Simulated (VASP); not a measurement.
# Cs2KCrF6 (Fm-3m) in VASP: single point with r2SCAN

Aim: the single point of Cs2KCrF6 with r2SCAN.

Everything below comes from runs of VASP 6.6.1. Logs are shortened: lines on timing, memory, paths and dates and some standing lists are left out, and cuts for length are marked.

## Step 1: The cell of the first run

Symmetry: Fm-3m, No. 225, cubic system. The conventional cell has a = 9.010 Å, b = 9.010 Å, c = 9.010 Å, α = 90.00°, β = 90.00°, γ = 90.00°. Within 3.4 Å of K (site symmetry m-3m) lie 6 F at 2.57 Å. Cr (site symmetry m-3m) has 6 F at 1.94 Å within 2.6 Å. Within 2.6 Å of F (site symmetry 4mm) lie 1 Cr at 1.94 Å and 1 K at 2.57 Å. Within 4.2 Å of Cs (site symmetry -43m) lie 12 F at 3.20 Å and 4 K at 3.90 Å and 4 Cr at 3.90 Å.

## Step 2: Single point, r2SCAN

File POSCAR:

```
Cs2KCrF6
1.0
    0.0000000000      4.5047770000      4.5047770000
    4.5047770000      0.0000000000      4.5047770000
    4.5047770000      4.5047770000      0.0000000000
K Cr F Cs
1 1 6 2
Direct
    0.5000000000      0.5000000000      0.5000000000
    0.0000000000      0.0000000000      0.0000000000
    0.7850000000      0.2150000000      0.2150000000
    0.2150000000      0.7850000000      0.2150000000
    0.2150000000      0.7850000000      0.7850000000
    0.7850000000      0.2150000000      0.7850000000
    0.2150000000      0.2150000000      0.7850000000
    0.7850000000      0.7850000000      0.2150000000
    0.2500000000      0.2500000000      0.2500000000
    0.7500000000      0.7500000000      0.7500000000
```

File INCAR.step1:

```
PREC = Accurate
ENCUT = 520
ISMEAR = -1
SIGMA = 0.0469
LREAL = False
LASPH = True
NELM = 80
NBANDS = 52
GGA = PE
ALGO = Normal
EDIFF = 1E-4
LWAVE = True
LCHARG = False
```

File INCAR.step2:

```
PREC = Accurate
ENCUT = 520
EDIFF = 1E-7
ISMEAR = -1
SIGMA = 0.0469
LREAL = False
LASPH = True
NELM = 80
ALGO = Normal
ISIF = 2
LWAVE = False
LCHARG = True
METAGGA = R2SCAN
LMIXTAU = True
LELF = True
LVHAR = True
NBANDS = 52
ISTART = 1
```

File KPOINTS:

```
Automatic mesh
0
Gamma
  7 7 7
```

Potentials or basis: VASP PAW PBE potentials, release 64 (K_sv, Cr_pv, F, Cs_sv).

On the command line:

```bash
$ cat potpaw_PBE.64/K_sv/POTCAR potpaw_PBE.64/Cr_pv/POTCAR potpaw_PBE.64/F/POTCAR potpaw_PBE.64/Cs_sv/POTCAR > POTCAR
$ cp INCAR.step1 INCAR
$ mpirun -np 1 vasp_std > vasp.out
$ cp INCAR.step2 INCAR
$ mpirun -np 1 vasp_std > vasp.out
```

OUTCAR:

```text
PREC = Accurate
   ENCUT = 520
   EDIFF = 1E-7
   ISMEAR = -1
   LREAL = False
   LASPH = True
   NELM = 80
   ISIF = 2
   METAGGA = R2SCAN
   ISTART = 1

 ion  position               nearest neighbor table
   1  0.500  0.500  0.500-   3 2.57   4 2.57   5 2.57   6 2.57   7 2.57   8 2.57
   2  0.000  0.000  0.000-   3 1.94   4 1.94   5 1.94   6 1.94   7 1.94   8 1.94
   3  0.785  0.215  0.215-   2 1.94   1 2.57
   4  0.215  0.785  0.215-   2 1.94   1 2.57
   5  0.215  0.785  0.785-   2 1.94   1 2.57
   6  0.785  0.215  0.785-   2 1.94   1 2.57
   7  0.215  0.215  0.785-   2 1.94   1 2.57
   8  0.785  0.785  0.215-   2 1.94   1 2.57
   9  0.250  0.250  0.250-
  10  0.750  0.750  0.750-

  LATTYP: Found a face centered cubic cell.
 ALAT       =     9.0095540000

  Lattice vectors:

 A1 = (   0.0000000000,   4.5047770000,   4.5047770000)
 A2 = (   4.5047770000,   0.0000000000,   4.5047770000)
 A3 = (   4.5047770000,   4.5047770000,   0.0000000000)

Analysis of symmetry for initial positions (statically):
=====================================================================
 Subroutine PRICEL returns:
 Original cell was already a primitive cell.

 Routine SETGRP: Setting up the symmetry group for a
 face centered cubic supercell.

 Subroutine GETGRP returns: Found 48 space group operations
 (whereof 48 operations were pure point group operations)
 out of a pool of 48 trial point group operations.

The static configuration has the point symmetry O_h .

Analysis of symmetry for dynamics (positions and initial velocities):
=====================================================================
 Subroutine PRICEL returns:
 Original cell was already a primitive cell.

 Routine SETGRP: Setting up the symmetry group for a
 face centered cubic supercell.

 Subroutine GETGRP returns: Found 48 space group operations
 (whereof 48 operations were pure point group operations)
 out of a pool of 48 trial point group operations.

The dynamic configuration has the point symmetry O_h .

 Subroutine INISYM returns: Found 48 space group operations
 (whereof 48 operations are pure point group operations),
 and found     1 'primitive' translations

----------------------------------------------------------------------------------------

                                     Primitive cell

  volume of cell :     182.8310

  direct lattice vectors                    reciprocal lattice vectors
     0.000000000  4.504777000  4.504777000    -0.110993286  0.110993286  0.110993286
     4.504777000  0.000000000  4.504777000     0.110993286 -0.110993286  0.110993286
     4.504777000  4.504777000  0.000000000     0.110993286  0.110993286 -0.110993286

  length of vectors
     6.370716729  6.370716729  6.370716729     0.192246010  0.192246010  0.192246010

  position of ions in fractional coordinates (direct lattice)
     0.500000000  0.500000000  0.500000000
     0.000000000  0.000000000  0.000000000
     0.785000000  0.215000000  0.215000000
     0.215000000  0.785000000  0.215000000
     0.215000000  0.785000000  0.785000000
     0.785000000  0.215000000  0.785000000
     0.215000000  0.215000000  0.785000000
     0.785000000  0.785000000  0.215000000
     0.250000000  0.250000000  0.250000000
     0.750000000  0.750000000  0.750000000

  ion indices of the primitive-cell ions
   primitive index   ion index
                 1           1
                 2           2
                 3           3
                 4           4
                 5           5
                 6           6
                 7           7
                 8           8
                 9           9
                10          10

----------------------------------------------------------------------------------------

 KPOINTS: Automatic mesh

Automatic generation of k-mesh.
 Grid dimensions read from file:
 generate k-points for:    7    7    7

 Generating k-lattice:

  Cartesian coordinates                     Fractional coordinates (reciprocal lattice)
    -0.015856184  0.015856184  0.015856184     0.142857143  0.000000000  0.000000000
     0.015856184 -0.015856184  0.015856184     0.000000000  0.142857143  0.000000000
     0.015856184  0.015856184 -0.015856184     0.000000000  0.000000000  0.142857143

  Length of vectors
     0.027463716  0.027463716  0.027463716

  Shift w.r.t. Gamma in fractional coordinates (k-lattice)
     0.000000000  0.000000000  0.000000000

 Subroutine IBZKPT returns following result:
 ===========================================

 Found     20 irreducible k-points:

 Following reciprocal coordinates:
            Coordinates               Weight
  0.000000  0.000000  0.000000      1.000000
  0.142857  0.000000  0.000000      8.000000
  0.285714  0.000000  0.000000      8.000000
  0.428571  0.000000  0.000000      8.000000
  0.142857  0.142857  0.000000      6.000000
  0.285714  0.142857  0.000000     24.000000
[... 12 lines left out ...]
 -0.428571  0.428571  0.142857     24.000000
 -0.285714  0.428571  0.142857     24.000000
   k-points           NKPTS =     20   k-points in BZ     NKDIM =     20   number of bands    NBANDS=     52
   number of dos      NEDOS =    301   number of ions     NIONS =     10
   total plane-waves  NPLWV = 110592
   dimension x,y,z NGX =    48 NGY =   48 NGZ =   48
   dimension x,y,z NGXF=    96 NGYF=   96 NGZF=   96
   ions per type =               1   1   6   2
   NGX,Y,Z   is equivalent  to a cutoff of  12.53, 12.53, 12.53 a.u.
   NGXF,Y,Z  is equivalent  to a cutoff of  25.05, 25.05, 25.05 a.u.
 SYSTEM =  unknown system
   PREC   = accura    normal or accurate (medium, high low for compatibility)
   ISTART =      1    job   : 0-new  1-cont  2-samecut
   ICHARG =      0    charge: 1-file 2-atom 10-const
   ISPIN  =      1    spin polarized calculation?
   LNONCOLLINEAR =      F non collinear calculations
   LSORBIT =      F    spin-orbit coupling
   LASPH  =      T    aspherical Exc in radial PAW
   ENCUT  =  520.0 eV  38.22 Ry    6.18 a.u.  11.85 11.85 11.85*2*pi/ulx,y,z
   NELM   =     80;   NELMIN=  2; NELMDL=  0     # of ELM steps
   EDIFF  = 0.1E-06   stopping-criterion for ELM
   LREAL  =      F    real-space projection
   EDIFFG = 0.1E-05   stopping-criterion for IOM
   NSW    =      0    number of steps for IOM
   IBRION =     -1    ionic relax: 0-MD 1-quasi-New 2-CG
   NFREE  =      0    steps in history (QN), initial steepest desc. (CG)
   ISIF   =      2    stress and relaxation
   ISYM   =      2    0-nonsym 1-usesym 2-fastsym
   POTIM  = 0.5000    time-step for ionic-motion
   TEBEG  =    0.0;   TEEND  =   0.0 temperature during run
   PSTRESS=    0.0 pullay stress
   NELECT =      81.0000    total number of electrons
   NUPDOWN=      -1.0000    fix difference up-down
   EMIN   =  10.00;   EMAX   =-10.00  energy-range for DOS
   EFERMI =   0.00;   METHOD = LEGACY
   ISMEAR =    -1;   SIGMA  =   0.05  broadening in eV -4-tet -1-fermi 0-gaus
   EFERMI_NEDOS =   21; number of points for ismear=-14 and -15
   IALGO  =     38    algorithm
   IMIX   =      4    mixing-type and parameters
     AMIX     =   0.40;   BMIX     =  1.00
     AMIX_MAG =   1.60;   BMIX_MAG =  1.00
  volume/ion in A,a.u.               =      18.28       123.38
  Fermi-wavevector in a.u.,A,eV,Ry     =   1.248015  2.358407 21.191645  1.557542
  Thomas-Fermi vector in A             =   2.382121
   LORBIT       =      0    0 simple, 1 ext, 2 COOP (PROOUT), +10 PAW based schemes
   METAGGA = R2SCAN    functional components
   LHFCALC =     F    Hartree Fock is set to
   AEXX    =    0.0000 exact exchange contribution
   IVDW    =     0    specifies the selected vdW correction
   LEPSILON=     F    determine dielectric tensor
   LRPA    =     F    only Hartree local field effects (RPA)
 non-spin polarized calculation
  energy-cutoff  :      520.00
  volume of cell :      182.83
 maximum number of plane-waves:      4957
   NGX = 23   NGY = 23   NGZ = 23

 number of electron      80.9999980 magnetization

 Free energy of the ion-electron system (eV)
  ---------------------------------------------------
  ext. energy  EPLUGINS =         0.00000000
  ---------------------------------------------------
  free energy    TOTEN  =      -118.13367928 eV

  energy without entropy =     -117.94473825  energy(sigma->0) =     -118.03920876

 E-fermi :   2.3355     XC(G=0):  -9.6010

 val. band max:        2.3349713523   @ k =  -0.2857   0.1429   0.0000
 cond. band min:       2.3363617785   @ k =  -0.2857   0.4286   0.1429
 fundamental gap:      0.0013904262
 Fermi energy:         2.3354573375

 k-point     1 :       0.0000    0.0000    0.0000
  band No.  band energies     occupation
      1     -43.2588      2.00000
      2     -43.2588      2.00000
      3     -43.2587      2.00000
      4     -28.9490      2.00000
      5     -23.2445      2.00000
      6     -22.8440      2.00000
[... 44 lines left out ...]
     51       8.7790      0.00000
     52       8.7790      0.00000

 k-point     2 :       0.1429    0.0000    0.0000
  band No.  band energies     occupation
      1     -43.2588      2.00000
      2     -43.2588      2.00000
      3     -43.2587      2.00000
      4     -28.9488      2.00000
      5     -23.2420      2.00000
      6     -22.8491      2.00000
[... 44 lines left out ...]
     51       7.7488      0.00000
     52       8.7664      0.00000

 k-point     3 :       0.2857    0.0000    0.0000
  band No.  band energies     occupation
      1     -43.2588      2.00000
      2     -43.2588      2.00000
      3     -43.2587      2.00000
      4     -28.9486      2.00000
      5     -23.2366      2.00000
      6     -22.8562      2.00000
[... 44 lines left out ...]
     51       8.0368      0.00000
     52       8.7064      0.00000
[... 826 lines left out ...]
 k-point    19 :      -0.4286    0.4286    0.1429
  band No.  band energies     occupation
      1     -43.2588      2.00000
      2     -43.2588      2.00000
      3     -43.2587      2.00000
      4     -28.9483      2.00000
      5     -23.2116      2.00000
      6     -22.8543      2.00000
[... 44 lines left out ...]
     51       8.5843      0.00000
     52       8.6843      0.00000

 k-point    20 :      -0.2857    0.4286    0.1429
  band No.  band energies     occupation
      1     -43.2588      2.00000
      2     -43.2588      2.00000
      3     -43.2587      2.00000
      4     -28.9483      2.00000
      5     -23.2125      2.00000
      6     -22.8554      2.00000
[... 44 lines left out ...]
     51       8.5266      0.00000
     52       8.7936      0.00000

------------------------ aborting loop because EDIFF is reached ----------------------------------------

  FORCE on cell =-STRESS in cart. coord.  units (eV):
  Direction    XX          YY          ZZ          XY          YZ          ZX
  --------------------------------------------------------------------------------------
  -------------------------------------------------------------------------------------
  Total       -1.3899256     -1.3899256     -1.3899256      0.0000000      0.0000000     -0.0000000
  in kB      -12.1801395    -12.1801395    -12.1801395      0.0000000      0.0000000     -0.0000000
  external PRESSURE =     -12.1801395 kB  Pullay stress =       0.0000000 kB

 VOLUME and BASIS-vectors are now :
 -----------------------------------------------------------------------------
  energy-cutoff  :      520.00
  volume of cell :      182.83
      direct lattice vectors                 reciprocal lattice vectors
     0.000000000  4.504777000  4.504777000    -0.110993286  0.110993286  0.110993286
     4.504777000  0.000000000  4.504777000     0.110993286 -0.110993286  0.110993286
     4.504777000  4.504777000  0.000000000     0.110993286  0.110993286 -0.110993286

 POSITION                                       TOTAL-FORCE (eV/Angst)
 -----------------------------------------------------------------------------------
      4.50478      4.50478      4.50478        -0.000000      0.000000      0.000000
      0.00000      0.00000      0.00000        -0.000000      0.000000      0.000000
      1.93705      4.50478      4.50478        -0.315403      0.000000      0.000000
      4.50478      1.93705      4.50478        -0.000000     -0.315403      0.000000
      7.07250      4.50478      4.50478         0.315403      0.000000      0.000000
      4.50478      7.07250      4.50478        -0.000000      0.315403      0.000000
      4.50478      4.50478      1.93705        -0.000000      0.000000     -0.315403
      4.50478      4.50478      7.07250        -0.000000      0.000000      0.315403
      2.25239      2.25239      2.25239        -0.000000      0.000000      0.000000
      6.75717      6.75717      6.75717        -0.000000      0.000000      0.000000
 -----------------------------------------------------------------------------------
    total drift:                                0.000000      0.000000     -0.000000

  FREE ENERGIE OF THE ION-ELECTRON SYSTEM (eV)
  ---------------------------------------------------
  free  energy   TOTEN  =      -118.1336792775 eV

  energy  without entropy=     -117.9447382464  energy(sigma->0) =     -118.03920876
```

It took 11 min on 1 thread of Intel Xeon Platinum 8488C (Sapphire Rapids), shared host; peak memory 0.47 GiB.

What came out:

| Property | Result |
| --- | --- |
| Free energy | -118.1337 eV |
| Pressure | -1.2 GPa |
| Largest force | 0.315 eV/Å |
| Band gap on the k mesh | zero (an odd number of electrons rules out a gap without spin polarisation) |

Forces in eV/Å, atoms in the order of the input:
```
K    0.000  0.000  0.000
Cr   0.000  0.000  0.000
F   -0.315  0.000  0.000
F    0.000 -0.315  0.000
F    0.315  0.000  0.000
F    0.000  0.315  0.000
F    0.000  0.000 -0.315
F    0.000  0.000  0.315
Cs   0.000  0.000  0.000
Cs   0.000  0.000  0.000
```

Levels at points of the mesh, in eV from the Fermi level:
| k point | band 38 | band 39 | band 40 | band 41 | band 42 | band 43 |
| --- | --- | --- | --- | --- | --- | --- |
| (0.00, 0.00, 0.00) | -4.71 | -4.71 | -0.02 | -0.02 | -0.02 | 2.29 |

Caveat: the PAW data sets were made with another functional, which shifts forces and pressure a little; spin-orbit coupling is left out, which moves the levels of the heavy elements; an odd number of electrons without spin polarisation forces a metal; a magnetic or distorted state may lie lower; the run has no spin polarisation; semilocal functionals often make such compounds metallic where correlation or magnetic order opens a gap, which also shifts bond lengths.
